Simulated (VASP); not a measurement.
# MnIr (P4/mmm) in VASP: single point with PBEsol

Aim: the single point of MnIr with PBEsol.

All numbers are computed with VASP 6.6.1; they aren't measurements. Logs are shortened: lines on timing, memory, paths and dates and some standing lists are left out, and cuts for length are marked.

## (1) The cell of the first run

The structure is tetragonal, space group P4/mmm (No. 123). Conventional cell: a = 2.726 Å, b = 2.726 Å, c = 3.643 Å, α = 90.00°, β = 90.00°, γ = 90.00°. Within 3.5 Å of Mn (site symmetry 4/mmm) lie 8 Ir at 2.65 Å and 4 Mn at 2.73 Å. Within 3.5 Å of Ir (site symmetry 4/mmm) lie 8 Mn at 2.65 Å and 4 Ir at 2.73 Å.

## (2) Single point, PBEsol, collinear spin, antiferromagnetic start

INCAR reads:

```
SYSTEM = MnIr
ALGO     = Normal         ! electronic algorithm
EDIFF    = 1E-6           ! SCF threshold, eV
ENCUT    = 520            ! plane-wave cutoff, eV
GGA      = PS             ! functional
ISIF     = 2              ! what is computed and relaxed
ISMEAR   = -1             ! smearing method
ISPIN    = 2              ! spin polarisation
LASPH    = .True.         ! aspherical terms in the spheres
LCHARG   = .False.        ! write CHGCAR
LMAXMIX  = 4              ! l up to which the mixer works
LORBIT   = 11             ! projections on sites
LREAL    = .False.        ! projectors in reciprocal space
LWAVE    = .False.        ! write WAVECAR
MAGMOM   = 4 -4 0 0       ! initial moments
NBANDS   = 34             ! bands
NELM     = 150            ! most SCF steps
PREC     = Accurate       ! precision mode
SIGMA    = 0.03           ! smearing width, eV
```

KPOINTS reads:

```
k-points
0
Gamma
  10 13 7
  0 0 0
```

POSCAR reads:

```
MnIr
1.0
    0.0000000000      0.0000000000      3.6430000000
    2.7258966415      0.0000000000      0.0000000000
    0.0000000000      5.4517932830      0.0000000000
Mn Ir
2 2
Direct
    0.5000000000      0.5000000000      0.2500000000
    0.5000000000      0.5000000000      0.7500000000
    0.0000000000      0.0000000000      0.0000000000
    0.0000000000      0.0000000000      0.5000000000
```

Potentials or basis: VASP PAW PBE potentials, release 64 (Mn_pv, Ir).

Started as:

```
cat potpaw_PBE.64/Mn_pv/POTCAR potpaw_PBE.64/Ir/POTCAR > POTCAR
mpirun -np 1 vasp_std > vasp.out
```

OUTCAR:

```text
SYSTEM = MnIr
   EDIFF = 1E-6
   ENCUT = 520
   GGA = PS
   ISIF = 2
   ISMEAR = -1
   ISPIN = 2
   LASPH = .True.
   LORBIT = 11
   LREAL = .False.
   NELM = 150
   PREC = Accurate

 ion  position               nearest neighbor table
   1  0.500  0.500  0.250-   3 2.65   4 2.65   3 2.65   4 2.65   3 2.65   4 2.65   3 2.65   4 2.65
                             2 2.73   2 2.73
   2  0.500  0.500  0.750-   3 2.65   4 2.65   3 2.65   4 2.65   3 2.65   4 2.65   3 2.65   4 2.65
                             1 2.73   1 2.73
   3  0.000  0.000  0.000-   1 2.65   2 2.65   1 2.65   2 2.65   1 2.65   2 2.65   1 2.65   2 2.65
                             4 2.73   4 2.73
   4  0.000  0.000  0.500-   1 2.65   2 2.65   1 2.65   2 2.65   1 2.65   2 2.65   1 2.65   2 2.65
                             3 2.73   3 2.73

  LATTYP: Found a simple orthorhombic cell.
 ALAT       =     2.7258966415
 B/A-ratio  =     1.3364409877
 C/A-ratio  =     2.0000000000

  Lattice vectors:

 A1 = (  -2.7258966415,   0.0000000000,   0.0000000000)
 A2 = (   0.0000000000,   0.0000000000,   3.6430000000)
 A3 = (   0.0000000000,   5.4517932830,   0.0000000000)

Analysis of symmetry for initial positions (statically):
=====================================================================
 Subroutine PRICEL returns following result:

  LATTYP: Found a simple tetragonal cell.
 ALAT       =     2.7258966415
 C/A-ratio  =     1.3364409877
[... 12 lines left out ...]
 Subroutine GETGRP returns: Found  8 space group operations
 (whereof  8 operations were pure point group operations)
 out of a pool of  8 trial point group operations.

The static configuration has the point symmetry D_2h.

Analysis of symmetry for dynamics (positions and initial velocities):
=====================================================================
 Subroutine PRICEL returns following result:

  LATTYP: Found a simple tetragonal cell.
 ALAT       =     2.7258966415
 C/A-ratio  =     1.3364409877
[... 12 lines left out ...]
 Subroutine GETGRP returns: Found  8 space group operations
 (whereof  8 operations were pure point group operations)
 out of a pool of  8 trial point group operations.

The dynamic configuration has the point symmetry D_2h.

Analysis of structural, dynamic, and magnetic symmetry:
=====================================================================
 Subroutine PRICEL returns following result:

  LATTYP: Found a simple tetragonal cell.
 ALAT       =     2.7258966415
 C/A-ratio  =     1.3364409877
[... 12 lines left out ...]
 Subroutine GETGRP returns: Found  8 space group operations
 (whereof  8 operations were pure point group operations)
 out of a pool of  8 trial point group operations.

The overall configuration has the point symmetry D_2h.

 Subroutine INISYM returns: Found  8 space group operations
 (whereof  8 operations are pure point group operations),
 and found     2 'primitive' translations

----------------------------------------------------------------------------------------

                                     Primitive cell

  volume of cell :      27.0694

  direct lattice vectors                    reciprocal lattice vectors
     2.725896641  0.000000000  0.000000000     0.366851767  0.000000000  0.000000000
     0.000000000  2.725896641  0.000000000     0.000000000  0.366851767  0.000000000
     0.000000000  0.000000000  3.643000000     0.000000000  0.000000000  0.274499039

  length of vectors
     2.725896641  2.725896641  3.643000000     0.366851767  0.366851767  0.274499039

  position of ions in fractional coordinates (direct lattice)
     0.500000000  0.500000000  0.500000000
     0.000000000  0.000000000  0.000000000

  ion indices of the primitive-cell ions
   primitive index   ion index
                 1           1
                 2           3

----------------------------------------------------------------------------------------

 KPOINTS: k-points

Automatic generation of k-mesh.
 Grid dimensions read from file:
 generate k-points for:   10   13    7

 Generating k-lattice:

  Cartesian coordinates                     Fractional coordinates (reciprocal lattice)
     0.000000000  0.000000000  0.027449904     0.100000000  0.000000000  0.000000000
     0.028219367  0.000000000  0.000000000     0.000000000  0.076923077  0.000000000
     0.000000000  0.026203698  0.000000000     0.000000000  0.000000000  0.142857143

  Length of vectors
     0.027449904  0.028219367  0.026203698

  Shift w.r.t. Gamma in fractional coordinates (k-lattice)
     0.000000000  0.000000000  0.000000000

 Subroutine IBZKPT returns following result:
 ===========================================

 Found    168 irreducible k-points:

 Following reciprocal coordinates:
            Coordinates               Weight
  0.000000  0.000000  0.000000      1.000000
  0.100000  0.000000  0.000000      2.000000
  0.200000  0.000000  0.000000      2.000000
  0.300000  0.000000  0.000000      2.000000
  0.400000  0.000000  0.000000      2.000000
  0.500000  0.000000  0.000000      1.000000
[... 16 lines left out ...]
  0.400000  0.230769  0.000000      4.000000
  0.500000  0.230769  0.000000      2.000000
 [... further k-points ...]
   k-points           NKPTS =    168   k-points in BZ     NKDIM =    168   number of bands    NBANDS=     34
   number of dos      NEDOS =    301   number of ions     NIONS =      4
   total plane-waves  NPLWV =  23520
   dimension x,y,z NGX =    28 NGY =   20 NGZ =   42
   dimension x,y,z NGXF=    56 NGYF=   40 NGZF=   84
   ions per type =               2   2
   NGX,Y,Z   is equivalent  to a cutoff of  12.78, 12.20, 12.81 a.u.
   NGXF,Y,Z  is equivalent  to a cutoff of  25.56, 24.40, 25.61 a.u.
 SYSTEM =  MnIr
   PREC   = accura    normal or accurate (medium, high low for compatibility)
   ISTART =      0    job   : 0-new  1-cont  2-samecut
   ICHARG =      2    charge: 1-file 2-atom 10-const
   ISPIN  =      2    spin polarized calculation?
   LNONCOLLINEAR =      F non collinear calculations
   LSORBIT =      F    spin-orbit coupling
   LASPH  =      T    aspherical Exc in radial PAW
   ENCUT  =  520.0 eV  38.22 Ry    6.18 a.u.   6.77  5.07 10.14*2*pi/ulx,y,z
   NELM   =    150;   NELMIN=  2; NELMDL= -5     # of ELM steps
   EDIFF  = 0.1E-05   stopping-criterion for ELM
   LREAL  =      F    real-space projection
[... 7 lines left out ...]
   TEBEG  =    0.0;   TEEND  =   0.0 temperature during run
   PSTRESS=    0.0 pullay stress
   NELECT =      44.0000    total number of electrons
   NUPDOWN=      -1.0000    fix difference up-down
   EMIN   =  10.00;   EMAX   =-10.00  energy-range for DOS
   EFERMI =   0.00;   METHOD = LEGACY
   ISMEAR =    -1;   SIGMA  =   0.03  broadening in eV -4-tet -1-fermi 0-gaus
   EFERMI_NEDOS =   21; number of points for ismear=-14 and -15
   IALGO  =     38    algorithm
   IMIX   =      4    mixing-type and parameters
     AMIX     =   0.40;   BMIX     =  1.00
     AMIX_MAG =   1.60;   BMIX_MAG =  1.00
  volume/ion in A,a.u.               =      13.53        91.34
  Fermi-wavevector in a.u.,A,eV,Ry     =   1.527764  2.887056 31.756873  2.334064
  Thomas-Fermi vector in A             =   2.635616
   LORBIT       =     11    0 simple, 1 ext, 2 COOP (PROOUT), +10 PAW based schemes
   GGA     = PS    functional components
   LHFCALC =     F    Hartree Fock is set to
   AEXX    =    0.0000 exact exchange contribution
   IVDW    =     0    specifies the selected vdW correction
   LEPSILON=     F    determine dielectric tensor
   LRPA    =     F    only Hartree local field effects (RPA)
 spin polarized calculation
  energy-cutoff  :      520.00
  volume of cell :       54.14
 maximum number of plane-waves:      1478
 NGX is ok and might be reduce to    28
   NGX = 13   NGY = 11   NGZ = 21

 number of electron      43.9999977 magnetization      -0.0000000

 number of electron      43.9999977 magnetization       0.0000000

 Free energy of the ion-electron system (eV)
  ---------------------------------------------------
  ext. energy  EPLUGINS =         0.00000000
  ---------------------------------------------------
  free energy    TOTEN  =       -39.57015986 eV

  energy without entropy =      -39.55706343  energy(sigma->0) =      -39.56361165

 E-fermi :   9.0518     XC(G=0): -13.5970

 val. band max:        9.0489245360   @ k =   0.3000   0.4615   0.2857
 cond. band min:       9.0600917694   @ k =   0.3000   0.0000   0.0000
 fundamental gap:      0.0111672334
 Fermi energy:         9.0517669894

 spin component 1

 k-point     1 :       0.0000    0.0000    0.0000
  band No.  band energies     occupation
      1     -40.1660      1.00000
      2     -40.1531      1.00000
      3     -40.0441      1.00000
      4     -37.4143      1.00000
      5     -37.3690      1.00000
      6     -37.2219      1.00000
[... 877 lines left out ...]
     33      20.4655      0.00000
     34      21.4709      0.00000

 [... further k-points ...]

 spin component 2

 k-point     1 :       0.0000    0.0000    0.0000
  band No.  band energies     occupation
      1     -40.1660      1.00000
      2     -40.1531      1.00000
      3     -40.0441      1.00000
      4     -37.4143      1.00000
      5     -37.3690      1.00000
      6     -37.2219      1.00000
[... 877 lines left out ...]
     33      20.4655      0.00000
     34      21.4709      0.00000

 [... further k-points ...]
[... 5 lines left out ...]
  --------------------------------------------------------------------------------------
  -------------------------------------------------------------------------------------
  Total       -3.1050918     -4.0177850     -4.3920865      0.0000000      0.0000000     -0.0000000
  in kB      -91.8918709   -118.9020495   -129.9791030      0.0000000      0.0000000     -0.0000000
  external PRESSURE =    -113.5910078 kB  Pullay stress =       0.0000000 kB

 VOLUME and BASIS-vectors are now :
 -----------------------------------------------------------------------------
  energy-cutoff  :      520.00
  volume of cell :       54.14
      direct lattice vectors                 reciprocal lattice vectors
     0.000000000  0.000000000  3.643000000     0.000000000  0.000000000  0.274499039
     2.725896641  0.000000000  0.000000000     0.366851767  0.000000000  0.000000000
     0.000000000  5.451793283  0.000000000     0.000000000  0.183425884  0.000000000

 POSITION                                       TOTAL-FORCE (eV/Angst)
 -----------------------------------------------------------------------------------
      1.36295      1.36295      1.82150         0.000000      0.000000      0.000000
      1.36295      4.08884      1.82150        -0.000000      0.000000      0.000000
      0.00000      0.00000      0.00000        -0.000000      0.000000      0.000000
      0.00000      2.72590      0.00000        -0.000000      0.000000      0.000000
 -----------------------------------------------------------------------------------
    total drift:                                0.000000      0.000000      0.000000

  FREE ENERGIE OF THE ION-ELECTRON SYSTEM (eV)
  ---------------------------------------------------
  free  energy   TOTEN  =       -39.5701598620 eV

  energy  without entropy=      -39.5570634330  energy(sigma->0) =      -39.56361165

 total charge

# of ion       s       p       d       tot
------------------------------------------
    1        0.347   6.326   5.012  11.685
    2        0.347   6.326   5.012  11.685
    3        0.711   0.689   6.967   8.367
    4        0.711   0.689   6.967   8.367
--------------------------------------------------
tot          2.114  14.030  23.959  40.104

 magnetization (x)

# of ion       s       p       d       tot
------------------------------------------
    1        0.016   0.016   2.586   2.619
    2       -0.016  -0.016  -2.586  -2.619
    3        0.000   0.000   0.000   0.000
    4        0.000   0.000   0.000   0.000
--------------------------------------------------
tot          0.000   0.000  -0.000  -0.000
```

It took 8.5 min on 1 thread of Oxide Virtual Turin-like, shared host; peak memory 0.48 GiB.

Results:

| Quantity | Value |
| --- | --- |
| Free energy | -39.5702 eV |
| Pressure | -11.4 GPa |
| Band gap on the k mesh | zero (filled and empty bands overlap) |
| Net moment | 0.00 μB per cell |
| Site moments | Mn +2.62, -2.62; Ir +0.00 μB |
| Valence electrons inside the program's atomic spheres | Mn 11.69; Ir 8.37 |

Caveat: the cell stands under tension; the antiferromagnetic order is the one typed at the start, and another may lie lower; the PAW data sets were made with another functional, which shifts forces and pressure a little; spin-orbit coupling is left out, which moves the levels of the heavy elements.
